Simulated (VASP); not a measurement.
# SiNi: structure and properties in VASP, part 6 of 8

How well does PBE + U reproduce what experiment finds for SiNi? The cell is relaxed first, and properties follow on it. The start is a cell from a database of measured crystal structures.

VASP 6.6.1; PBE, DFT+U (Ni d 4 eV), spin-polarised from a ferromagnetic start; plane waves and PAW (Si, Ni).

Still holding for the runs below: A U on the itinerant d states of such a compound is hard to justify; it moves the bands at the Fermi level.

So far. Step 5 (Bands along the symmetry lines (PBE + U)): Of the bands kept, 4 cross the Fermi level on this path. The relaxed cell has a, b, c = 5.096, 3.329, 5.552 Å (conventional setting).

## (6) Density of states (PBE + U)

Here the states are counted by energy and projected on the atoms. The mesh is finer than in the run before.

INCAR

```
SYSTEM = SiNi
PREC = Accurate
ENCUT = 400
EDIFF = 1E-06
NELM = 100
ISMEAR = -5
SIGMA = 0.05
LREAL = .FALSE.
ALGO = Normal
GGA = PE
NBANDS = 55
ISPIN = 2
MAGMOM = 0 0 0 0 1 1 1 1
LDAU = .TRUE.
LDAUTYPE = 2
LDAUL = -1 2
LDAUU = 0 4
LDAUJ = 0 0
LDAUPRINT = 1
LASPH = .TRUE.
LMAXMIX = 4
LORBIT = 11
LWAVE = .FALSE.
LCHARG = .FALSE.
KPAR = 4
NEDOS = 2001
```

POSCAR

```
SiNi
1.0
    5.0957306510      0.0000000000      0.0000000000
    0.0000000000      3.3289699023      0.0000000000
    0.0000000000      0.0000000000      5.5518932341
Si Ni
4 4
Direct
    0.3196846289      0.7500000000      0.0846332102
    0.1803153711      0.2500000000      0.5846332102
    0.8196846289      0.7500000000      0.4153667898
    0.6803153711      0.2500000000      0.9153667898
    0.0089896361      0.2500000000      0.1884741012
    0.4910103639      0.7500000000      0.6884741012
    0.5089896361      0.2500000000      0.3115258988
    0.9910103639      0.7500000000      0.8115258988
```

KPOINTS

```
Automatic mesh
0
Gamma
7 10 6
0 0 0
```

The projector-augmented-wave data sets are Si and Ni (PBE family, release 64).

Launch:

```sh
> mpirun -np 4 vasp_std
```

Output:

```text
[... set-up lines as in an earlier step ...]
 entering main loop
       N       E                     dE             d eps       ncg     rms          rms(c)
DAV:   1     0.357657802628E+03    0.35766E+03   -0.18545E+04 21136   0.999E+02
DAV:   2     0.743906367352E-01   -0.35758E+03   -0.32577E+03 21144   0.253E+02
DAV:   3    -0.397867977747E+02   -0.39861E+02   -0.37539E+02 23496   0.922E+01
DAV:   4    -0.409031997710E+02   -0.11164E+01   -0.11111E+01 24635   0.160E+01
DAV:   5    -0.409248227070E+02   -0.21623E-01   -0.21612E-01 25217   0.198E+00    0.248E+01
DAV:   6    -0.454745478365E+02   -0.45497E+01   -0.32851E+01 25665   0.863E+01    0.241E+01
DAV:   7    -0.379421697766E+02    0.75324E+01   -0.15480E+01 26187   0.564E+01    0.506E+00
DAV:   8    -0.379748256144E+02   -0.32656E-01   -0.68346E-01 28727   0.526E+00    0.293E+00
DAV:   9    -0.379377738162E+02    0.37052E-01   -0.12240E-01 26925   0.348E+00    0.915E-01
DAV:  10    -0.379411839733E+02   -0.34102E-02   -0.14745E-02 27019   0.982E-01    0.467E-01
DAV:  11    -0.379421238441E+02   -0.93987E-03   -0.29219E-03 31649   0.493E-01    0.189E-01
DAV:  12    -0.379425818759E+02   -0.45803E-03   -0.14206E-03 26220   0.363E-01    0.784E-02
DAV:  13    -0.379426656191E+02   -0.83743E-04   -0.19494E-04 25170   0.931E-02    0.340E-02
DAV:  14    -0.379426624470E+02    0.31721E-05   -0.30522E-05 25934   0.360E-02    0.132E-02
DAV:  15    -0.379426598926E+02    0.25543E-05   -0.22883E-06 19928   0.145E-02    0.570E-03
DAV:  16    -0.379426575862E+02    0.23065E-05   -0.96710E-07 14187   0.644E-03    0.294E-03
DAV:  17    -0.379426582001E+02   -0.61389E-06   -0.40941E-07 13696   0.452E-03
   1 F= -.37942658E+02 E0= -.37942658E+02  d E =0.000000E+00  mag=    -0.0000
 -----------------------------------------------------------------------------
|                                                                             |
|           W    W    AA    RRRRR   N    N  II  N    N   GGGG   !!!           |
|           W    W   A  A   R    R  NN   N  II  NN   N  G    G  !!!           |
|           W    W  A    A  R    R  N N  N  II  N N  N  G       !!!           |
|           W WW W  AAAAAA  RRRRR   N  N N  II  N  N N  G  GGG   !            |
|           WW  WW  A    A  R   R   N   NN  II  N   NN  G    G                |
|           W    W  A    A  R    R  N    N  II  N    N   GGGG   !!!           |
|                                                                             |
|     Tetrahedron method does not include variations of the Fermi             |
|     occupations, so forces and stress will be inaccurate. We suggest        |
|     using a different smearing scheme ISMEAR = 1 or 2 for metals in         |
|     relaxations.                                                            |
|                                                                             |
 -----------------------------------------------------------------------------
```

Run time: 2.3 min. Hardware: 4 MPI ranks of AMD EPYC 9R45, shared host; peak memory 2 GiB; 7.2 min of CPU time.

Parts of OUTCAR (step 6):

```text
   k-points           NKPTS =     96   k-points in BZ     NKDIM =     96   number of bands    NBANDS=     55

   NELECT =      56.0000    total number of electrons

atom =   5  type =  2  l = 2

 onsite density matrix

spin component  1

  0.8652  0.0311  0.0000  0.0000 -0.0000
  0.0311  0.8356 -0.0000 -0.0000 -0.0000
  0.0000 -0.0000  0.8818 -0.0201  0.0173
  0.0000 -0.0000 -0.0201  0.8758 -0.0178
 -0.0000 -0.0000  0.0173 -0.0178  0.8909

spin component  2

 occupancies and eigenvectors

  o =  0.8159  v =  0.0000  0.0000  0.0000  0.0000  0.0000 -0.5345  0.8452  0.0000  0.0000 -0.0000      0.0000  0.0000  0.0000  0.0000  0.0000  0.0000  0.0000  0.0000  0.0000  0.0000
  o =  0.8159  v = -0.5345  0.8452  0.0000  0.0000 -0.0000  0.0000  0.0000  0.0000  0.0000  0.0000      0.0000  0.0000  0.0000  0.0000  0.0000  0.0000  0.0000  0.0000  0.0000  0.0000
  o =  0.8582  v =  0.0000  0.0000  0.0000  0.0000  0.0000  0.0000  0.0000 -0.5919 -0.7970 -0.1201      0.0000  0.0000  0.0000  0.0000  0.0000  0.0000  0.0000  0.0000  0.0000  0.0000
  o =  0.8582  v =  0.0000  0.0000 -0.5919 -0.7970 -0.1201  0.0000  0.0000  0.0000  0.0000  0.0000      0.0000  0.0000  0.0000  0.0000  0.0000  0.0000  0.0000  0.0000  0.0000  0.0000
  o =  0.8702  v =  0.0000  0.0000  0.0000  0.0000  0.0000  0.0000  0.0000 -0.5775  0.3154  0.7530      0.0000  0.0000  0.0000  0.0000  0.0000  0.0000  0.0000  0.0000  0.0000  0.0000
  o =  0.8702  v =  0.0000  0.0000 -0.5775  0.3154  0.7530  0.0000  0.0000  0.0000  0.0000  0.0000      0.0000  0.0000  0.0000  0.0000  0.0000  0.0000  0.0000  0.0000  0.0000  0.0000
  o =  0.8849  v =  0.0000  0.0000  0.0000  0.0000  0.0000 -0.8452 -0.5345 -0.0000 -0.0000  0.0000      0.0000  0.0000  0.0000  0.0000  0.0000  0.0000  0.0000  0.0000  0.0000  0.0000
  o =  0.8849  v = -0.8452 -0.5345 -0.0000 -0.0000  0.0000  0.0000  0.0000  0.0000  0.0000  0.0000      0.0000  0.0000  0.0000  0.0000  0.0000  0.0000  0.0000  0.0000  0.0000  0.0000
  o =  0.9201  v =  0.0000  0.0000  0.0000  0.0000  0.0000  0.0000  0.0000  0.5623 -0.5151  0.6470      0.0000  0.0000  0.0000  0.0000  0.0000  0.0000  0.0000  0.0000  0.0000  0.0000
  o =  0.9201  v =  0.0000  0.0000  0.5623 -0.5151  0.6470  0.0000  0.0000  0.0000  0.0000  0.0000      0.0000  0.0000  0.0000  0.0000  0.0000  0.0000  0.0000  0.0000  0.0000  0.0000

atom =   6  type =  2  l = 2

 onsite density matrix

spin component  1

  0.8652 -0.0311 -0.0000  0.0000  0.0000
 -0.0311  0.8356  0.0000 -0.0000 -0.0000
 -0.0000  0.0000  0.8818  0.0201  0.0173
  0.0000 -0.0000  0.0201  0.8758  0.0178
  0.0000 -0.0000  0.0173  0.0178  0.8909

spin component  2

 occupancies and eigenvectors

  o =  0.8159  v =  0.0000  0.0000  0.0000  0.0000  0.0000  0.5345  0.8452  0.0000 -0.0000 -0.0000      0.0000  0.0000  0.0000  0.0000  0.0000  0.0000  0.0000  0.0000  0.0000  0.0000
  o =  0.8159  v =  0.5345  0.8452  0.0000 -0.0000 -0.0000  0.0000  0.0000  0.0000  0.0000  0.0000      0.0000  0.0000  0.0000  0.0000  0.0000  0.0000  0.0000  0.0000  0.0000  0.0000
  o =  0.8582  v =  0.0000  0.0000  0.0000  0.0000  0.0000  0.0000 -0.0000  0.5919 -0.7970  0.1201      0.0000  0.0000  0.0000  0.0000  0.0000  0.0000  0.0000  0.0000  0.0000  0.0000
  o =  0.8582  v =  0.0000 -0.0000  0.5919 -0.7970  0.1201  0.0000  0.0000  0.0000  0.0000  0.0000      0.0000  0.0000  0.0000  0.0000  0.0000  0.0000  0.0000  0.0000  0.0000  0.0000
  o =  0.8702  v =  0.0000  0.0000  0.0000  0.0000  0.0000  0.0000  0.0000 -0.5775 -0.3154  0.7530      0.0000  0.0000  0.0000  0.0000  0.0000  0.0000  0.0000  0.0000  0.0000  0.0000
  o =  0.8702  v =  0.0000  0.0000 -0.5775 -0.3154  0.7530  0.0000  0.0000  0.0000  0.0000  0.0000      0.0000  0.0000  0.0000  0.0000  0.0000  0.0000  0.0000  0.0000  0.0000  0.0000
  o =  0.8849  v =  0.0000  0.0000  0.0000  0.0000  0.0000 -0.8452  0.5345  0.0000 -0.0000 -0.0000      0.0000  0.0000  0.0000  0.0000  0.0000  0.0000  0.0000  0.0000  0.0000  0.0000
[...]
o =  0.8159  v = -0.5345  0.8452  0.0000  0.0000  0.0000  0.0000  0.0000  0.0000  0.0000  0.0000      0.0000  0.0000  0.0000  0.0000  0.0000  0.0000  0.0000  0.0000  0.0000  0.0000
  o =  0.8582  v =  0.0000  0.0000  0.0000  0.0000  0.0000  0.0000  0.0000 -0.5919 -0.7970 -0.1201      0.0000  0.0000  0.0000  0.0000  0.0000  0.0000  0.0000  0.0000  0.0000  0.0000
  o =  0.8582  v =  0.0000  0.0000 -0.5919 -0.7970 -0.1201  0.0000  0.0000  0.0000  0.0000  0.0000      0.0000  0.0000  0.0000  0.0000  0.0000  0.0000  0.0000  0.0000  0.0000  0.0000
  o =  0.8702  v =  0.0000  0.0000  0.0000  0.0000  0.0000  0.0000 -0.0000 -0.5775  0.3154  0.7530      0.0000  0.0000  0.0000  0.0000  0.0000  0.0000  0.0000  0.0000  0.0000  0.0000
  o =  0.8702  v =  0.0000 -0.0000 -0.5775  0.3154  0.7530  0.0000  0.0000  0.0000  0.0000  0.0000      0.0000  0.0000  0.0000  0.0000  0.0000  0.0000  0.0000  0.0000  0.0000  0.0000
  o =  0.8849  v =  0.0000  0.0000  0.0000  0.0000  0.0000 -0.8452 -0.5345 -0.0000 -0.0000 -0.0000      0.0000  0.0000  0.0000  0.0000  0.0000  0.0000  0.0000  0.0000  0.0000  0.0000
  o =  0.8849  v = -0.8452 -0.5345 -0.0000 -0.0000 -0.0000  0.0000  0.0000  0.0000  0.0000  0.0000      0.0000  0.0000  0.0000  0.0000  0.0000  0.0000  0.0000  0.0000  0.0000  0.0000
  o =  0.9201  v =  0.0000  0.0000  0.0000  0.0000  0.0000  0.0000 -0.0000  0.5623 -0.5151  0.6470      0.0000  0.0000  0.0000  0.0000  0.0000  0.0000  0.0000  0.0000  0.0000  0.0000
  o =  0.9201  v =  0.0000 -0.0000  0.5623 -0.5151  0.6470  0.0000  0.0000  0.0000  0.0000  0.0000      0.0000  0.0000  0.0000  0.0000  0.0000  0.0000  0.0000  0.0000  0.0000  0.0000

 E-fermi :  10.5254

 spin component 1
 k-point     1 :       0.0000    0.0000    0.0000
  band No.  band energies     occupation
    ...
     24       8.0912      1.00000
     25       8.5228      1.00000
     26       9.1194      1.00000
     27       9.3428      1.00000
     28       9.6214      1.00000
     29      11.1633      0.00000
     30      11.7586      0.00000
     31      14.0731      0.00000
     32      14.7046      0.00000
     33      14.7083      0.00000
    ...

 k-point     2 :       0.1429    0.0000    0.0000
  band No.  band energies     occupation
    ...
     24       8.1325      1.00000
     25       8.4036      1.00000
     26       8.9482      1.00000
     27       9.3642      1.00000
     28       9.8838      1.01256
     29      11.8207      0.00000
     30      12.0533      0.00000
     31      13.8572      0.00000
     32      14.7138      0.00000
     33      14.8225      0.00000
    ...

  Total        0.5959601     -0.0280757     -0.3884562     -0.0000000      0.0000000      0.0000000
  in kB       10.1384214     -0.4776217     -6.6083838     -0.0000000      0.0000000      0.0000000
  external PRESSURE =       1.0174720 kB  Pullay stress =       0.0000000 kB

 POSITION                                       TOTAL-FORCE (eV/Angst)
 -----------------------------------------------------------------------------------
      1.62903      2.49673      0.46987        -0.015316      0.000000      0.008771
      0.91884      0.83224      3.24582         0.015316     -0.000000      0.008771
      4.17689      2.49673      2.30607        -0.015316      0.000000     -0.008771
      3.46670      0.83224      5.08202         0.015316     -0.000000     -0.008771
      0.04581      0.83224      1.04639         0.009732     -0.000000     -0.027261
      2.50206      2.49673      3.82233        -0.009732      0.000000     -0.027261
      2.59367      0.83224      1.72956         0.009732      0.000000      0.027261
      5.04992      2.49673      4.50551        -0.009732      0.000000      0.027261
 -----------------------------------------------------------------------------------
    total drift:                                0.000000      0.000000     -0.000000

  FREE ENERGIE OF THE ION-ELECTRON SYSTEM (eV)
  ---------------------------------------------------
  free  energy   TOTEN  =       -37.9426582001 eV

  energy  without entropy=      -37.9426582001  energy(sigma->0) =      -37.94265820

 magnetization (x)
# of ion       s       p       d       tot
------------------------------------------
    1        0.000  -0.000   0.000  -0.000
    2        0.000  -0.000   0.000  -0.000
    3        0.000  -0.000   0.000  -0.000
    4        0.000  -0.000   0.000  -0.000
    5       -0.000  -0.000   0.000   0.000
    6       -0.000  -0.000   0.000   0.000
    7       -0.000  -0.000   0.000   0.000
    8       -0.000  -0.000   0.000   0.000
--------------------------------------------------
tot         -0.000  -0.000   0.000   0.000

[... 7 parts as in an earlier step ...]

[... 12 further parts left out ...]
```

With tetrahedra the forces and stress of a metal are not exact derivatives of the energy.

This step gave:

```yaml
scf_cycles: 17
irreducible_k_points: 96
free_energy_toten: -37.94 eV
fermi_energy: 10.53 eV
pressure: 0.1017 GPa
dos_at_the_fermi_level: 1.804 states/eV/cell
```

The density of states has structure finer than the step of the table below, so its rows give means over 0.5 eV, whole bins alone (the curve runs from -12.0 to 2.79 eV). Peaks (eV: height): total -4.05: 20.6, -3.51: 18.9, -3.31: 19.5, -2.76: 18.3; Ni d -4.05: 15.9, -3.51: 15.5, -3.31: 16.1, -2.76: 16.1; Si p -4.39: 1.08, -4.05: 1.09, -3.78: 0.925, -3.44: 0.726; Ni p -4.05: 0.605, -3.44: 0.604, -1.81: 0.569, -1.48: 0.592; Ni s -8.25: 0.325, -6.15: 0.472, -5.41: 0.361, -4.39: 0.441.

States under -12.0 eV and over 2.8 eV are left out; both spin channels agree and are summed. The density of states by energy, zero at the Fermi level; means over each step; values in states/eV/cell:

| energy (eV) | total | Ni d | Si p | Ni p | Ni s | Si s |
| --- | --- | --- | --- | --- | --- | --- |
| -11.5 | 0.925 | 0.00964 | 0.0218 | 0.0440 | 0.160 | 0.290 |
| -11.0 | 1.33 | 0.0256 | 0.0395 | 0.0834 | 0.186 | 0.424 |
| -10.5 | 1.28 | 0.0404 | 0.0461 | 0.0917 | 0.150 | 0.407 |
| -10.0 | 1.21 | 0.0567 | 0.0493 | 0.0957 | 0.114 | 0.387 |
| -9.5 | 1.38 | 0.0858 | 0.0608 | 0.113 | 0.128 | 0.431 |
| -9.0 | 1.42 | 0.104 | 0.0668 | 0.113 | 0.158 | 0.415 |
| -8.5 | 2.33 | 0.295 | 0.0955 | 0.172 | 0.231 | 0.702 |
| -8.0 | 3.29 | 0.566 | 0.103 | 0.247 | 0.219 | 1.06 |
| -7.5 | 1.63 | 0.334 | 0.0389 | 0.146 | 0.0522 | 0.551 |
| -7.0 | 0.00662 | 0.00152 | 0.00107 | 3.4e-4 | 9.2e-4 | 2.4e-4 |
| -6.5 | 2.15 | 0.608 | 0.332 | 0.110 | 0.238 | 0.0800 |
| -6.0 | 4.02 | 1.32 | 0.605 | 0.210 | 0.356 | 0.134 |
| -5.5 | 4.03 | 1.73 | 0.531 | 0.177 | 0.315 | 0.127 |
| -5.0 | 4.43 | 2.30 | 0.500 | 0.177 | 0.268 | 0.104 |
| -4.5 | 9.10 | 6.07 | 0.734 | 0.291 | 0.295 | 0.0722 |
| -4.0 | 13.3 | 10.3 | 0.732 | 0.387 | 0.145 | 0.0550 |
| -3.5 | 16.4 | 13.4 | 0.624 | 0.464 | 0.120 | 0.0607 |
| -3.0 | 14.3 | 12.2 | 0.421 | 0.355 | 0.110 | 0.0394 |
| -2.5 | 12.8 | 11.1 | 0.317 | 0.305 | 0.137 | 0.0518 |
| -2.0 | 5.67 | 3.90 | 0.360 | 0.421 | 0.0925 | 0.0770 |
| -1.5 | 4.33 | 2.28 | 0.455 | 0.511 | 0.0929 | 0.0875 |
| -1.0 | 2.81 | 1.40 | 0.329 | 0.328 | 0.0701 | 0.0727 |
| -0.5 | 1.87 | 0.973 | 0.219 | 0.175 | 0.0464 | 0.0695 |
| 0.0 | 1.89 | 0.883 | 0.252 | 0.183 | 0.0448 | 0.0858 |
| 0.5 | 2.80 | 1.19 | 0.406 | 0.268 | 0.0814 | 0.148 |
| 1.0 | 2.67 | 1.02 | 0.418 | 0.258 | 0.0896 | 0.152 |
| 1.5 | 2.78 | 1.04 | 0.440 | 0.221 | 0.112 | 0.213 |
| 2.0 | 3.25 | 1.11 | 0.569 | 0.259 | 0.125 | 0.242 |
| 2.5 | 2.71 | 0.840 | 0.504 | 0.204 | 0.146 | 0.169 |

The finer mesh and the other smearing move the Fermi level by +0.04 eV from the 5×7×4 run, a small shift, which tests the Fermi level alone. Of the states within 0.3 eV of the Fermi level, the largest shares in the PAW spheres are Ni d 47 %, Si p 13 % and Ni p 10 %. The rest lies in smaller channels or between the spheres.

(Continued in part 7 of 8.)

[Lines on the potential files, build, host, timing and source positions are cut from VASP's logs without a mark.]

[Logs are printed without paths, hosts, clocks, repeated set-up lines and the standing remarks that a program may print on its own settings, such as how far it seeks lower states.]

[Hosts, paths, dates, database ids (printed as entryN), source tags and the programs' standing remarks are cut or masked in the printed files.]

[A measured line is paired with the nearest computed mode of its activity, which favours agreement.]

[In band tables of VASP the shares of atoms and orbitals are scaled to a sum of 1 inside the atoms' spheres.]
